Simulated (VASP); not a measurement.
# TiTe₂: binding between layers, by functional

TiTe₂, P-3m1 (no. 164), 3 atoms in the cell.

| Functional | Binding energy, rigid layers (meV/Å²) | Best gap between layers (Å) | Time (s) |
|---|---|---|---|
| vdW-DF2 | 17 | 3.7 | 493 |
| vdW-DF3-opt1 | 28 | 3.0 | 527 |
| vdW-DF3-opt2 | 29 | 3.0 | 530 |

Limits: The k mesh across the layers changes with the cell's length, which can put small steps into the curve.

## Input of the first row

INCAR:
```
  PREC = Accurate
  ENCUT = 520
  EDIFF = 1E-6
  ISMEAR = 0
  SIGMA = 0.02
  LREAL = F
  LASPH = T
  GGA_COMPAT = F
  ALGO = Normal
  NELM = 150
  ISIF = 2
  LWAVE = F
  LCHARG = F
  GGA = ML
  LUSE_VDW = T
  AGGAC = 0.0
  ZAB_VDW = -1.8867
  KPAR = 4
```

KPOINTS.step1:
```
k-points
0
Gamma
  6 6 4
```

KPOINTS.step4:
```
k-points
0
Gamma
  6 6 3
```

KPOINTS.step11:
```
k-points
0
Gamma
  6 6 2
```

POSCAR.step1:
```
TiTe2
1.0
    3.7770000000      0.0000000000      0.0000000000
   -1.8885000000      3.2709779501      0.0000000000
    0.0000000000      0.0000000000      6.0480000000
Te Ti
2 1
Direct
    0.3333333330      0.6666666670      0.7176464290
    0.6666666670      0.3333333330      0.2823535710
    0.0000000000      0.0000000000      0.0000000000
```

POSCAR.step2:
```
TiTe2
1.0
    3.7770000000      0.0000000000      0.0000000000
   -1.8885000000      3.2709779501      0.0000000000
    0.0000000000      0.0000000000      6.1980000000
Te Ti
2 1
Direct
    0.3333333330      0.6666666670      0.7244797680
    0.6666666670      0.3333333330      0.2755202320
    0.0000000000      0.0000000000      0.0000000000
```

POSCAR.step3:
```
TiTe2
1.0
    3.7770000000      0.0000000000      0.0000000000
   -1.8885000000      3.2709779501      0.0000000000
    0.0000000000      0.0000000000      6.3480000000
Te Ti
2 1
Direct
    0.3333333330      0.6666666670      0.7309901700
    0.6666666670      0.3333333330      0.2690098300
    0.0000000000      0.0000000000      0.0000000000
```

POSCAR.step4:
```
TiTe2
1.0
    3.7770000000      0.0000000000      0.0000000000
   -1.8885000000      3.2709779501      0.0000000000
    0.0000000000      0.0000000000      6.4980000000
Te Ti
2 1
Direct
    0.3333333330      0.6666666670      0.7372000000
    0.6666666670      0.3333333330      0.2628000000
    0.0000000000      0.0000000000      0.0000000000
```

POSCAR.step5:
```
TiTe2
1.0
    3.7770000000      0.0000000000      0.0000000000
   -1.8885000000      3.2709779501      0.0000000000
    0.0000000000      0.0000000000      6.6480000000
Te Ti
2 1
Direct
    0.3333333330      0.6666666670      0.7431296030
    0.6666666670      0.3333333330      0.2568703970
    0.0000000000      0.0000000000      0.0000000000
```

POSCAR.step6:
```
TiTe2
1.0
    3.7770000000      0.0000000000      0.0000000000
   -1.8885000000      3.2709779501      0.0000000000
    0.0000000000      0.0000000000      6.7980000000
Te Ti
2 1
Direct
    0.3333333330      0.6666666670      0.7487975290
    0.6666666670      0.3333333330      0.2512024710
    0.0000000000      0.0000000000      0.0000000000
```

POSCAR.step7:
```
TiTe2
1.0
    3.7770000000      0.0000000000      0.0000000000
   -1.8885000000      3.2709779501      0.0000000000
    0.0000000000      0.0000000000      6.9980000000
Te Ti
2 1
Direct
    0.3333333330      0.6666666670      0.7559767930
    0.6666666670      0.3333333330      0.2440232070
    0.0000000000      0.0000000000      0.0000000000
```

POSCAR.step8:
```
TiTe2
1.0
    3.7770000000      0.0000000000      0.0000000000
   -1.8885000000      3.2709779501      0.0000000000
    0.0000000000      0.0000000000      7.2980000000
Te Ti
2 1
Direct
    0.3333333330      0.6666666670      0.7660078930
    0.6666666670      0.3333333330      0.2339921070
    0.0000000000      0.0000000000      0.0000000000
```

POSCAR.step9:
```
TiTe2
1.0
    3.7770000000      0.0000000000      0.0000000000
   -1.8885000000      3.2709779501      0.0000000000
    0.0000000000      0.0000000000      7.6980000000
Te Ti
2 1
Direct
    0.3333333330      0.6666666670      0.7781664850
    0.6666666670      0.3333333330      0.2218335150
    0.0000000000      0.0000000000      0.0000000000
```

POSCAR.step10:
```
TiTe2
1.0
    3.7770000000      0.0000000000      0.0000000000
   -1.8885000000      3.2709779501      0.0000000000
    0.0000000000      0.0000000000      9.4980000000
Te Ti
2 1
Direct
    0.3333333330      0.6666666670      0.8202069490
    0.6666666670      0.3333333330      0.1797930510
    0.0000000000      0.0000000000      0.0000000000
```

POSCAR.step11:
```
TiTe2
1.0
    3.7770000000      0.0000000000      0.0000000000
   -1.8885000000      3.2709779501      0.0000000000
    0.0000000000      0.0000000000     14.4980000000
Te Ti
2 1
Direct
    0.3333333330      0.6666666670      0.8822131050
    0.6666666670      0.3333333330      0.1177868950
    0.0000000000      0.0000000000      0.0000000000
```

Commands (each step's output is kept before the next begins):
```
cat potpaw_PBE.64/Te/POTCAR potpaw_PBE.64/Ti_sv/POTCAR > POTCAR
cp KPOINTS.step1 KPOINTS
cp POSCAR.step1 POSCAR
mpirun -np 4 vasp_std > vasp.out
rm WAVECAR CHG
cp POSCAR.step2 POSCAR
mpirun -np 4 vasp_std > vasp.out
rm WAVECAR CHG
cp POSCAR.step3 POSCAR
mpirun -np 4 vasp_std > vasp.out
rm WAVECAR CHG
cp KPOINTS.step4 KPOINTS
cp POSCAR.step4 POSCAR
mpirun -np 4 vasp_std > vasp.out
rm WAVECAR CHG
cp POSCAR.step5 POSCAR
mpirun -np 4 vasp_std > vasp.out
rm WAVECAR CHG
cp POSCAR.step6 POSCAR
mpirun -np 4 vasp_std > vasp.out
rm WAVECAR CHG
cp POSCAR.step7 POSCAR
mpirun -np 4 vasp_std > vasp.out
rm WAVECAR CHG
cp POSCAR.step8 POSCAR
mpirun -np 4 vasp_std > vasp.out
rm WAVECAR CHG
cp POSCAR.step9 POSCAR
mpirun -np 4 vasp_std > vasp.out
rm WAVECAR CHG
cp POSCAR.step10 POSCAR
mpirun -np 4 vasp_std > vasp.out
rm WAVECAR CHG
cp KPOINTS.step11 KPOINTS
cp POSCAR.step11 POSCAR
mpirun -np 4 vasp_std > vasp.out
```

Changes of the last row against the first:
```
(all steps)
- GGA = ML
+ GGA = MK
+ PARAM1 = 0.1234568
+ PARAM2 = 0.58
+ IVDW_NL = 4
```

VASP 6.6.1 took 493 s on 4 cores (AMD EPYC 9R45 (Zen 5)), a shared host.
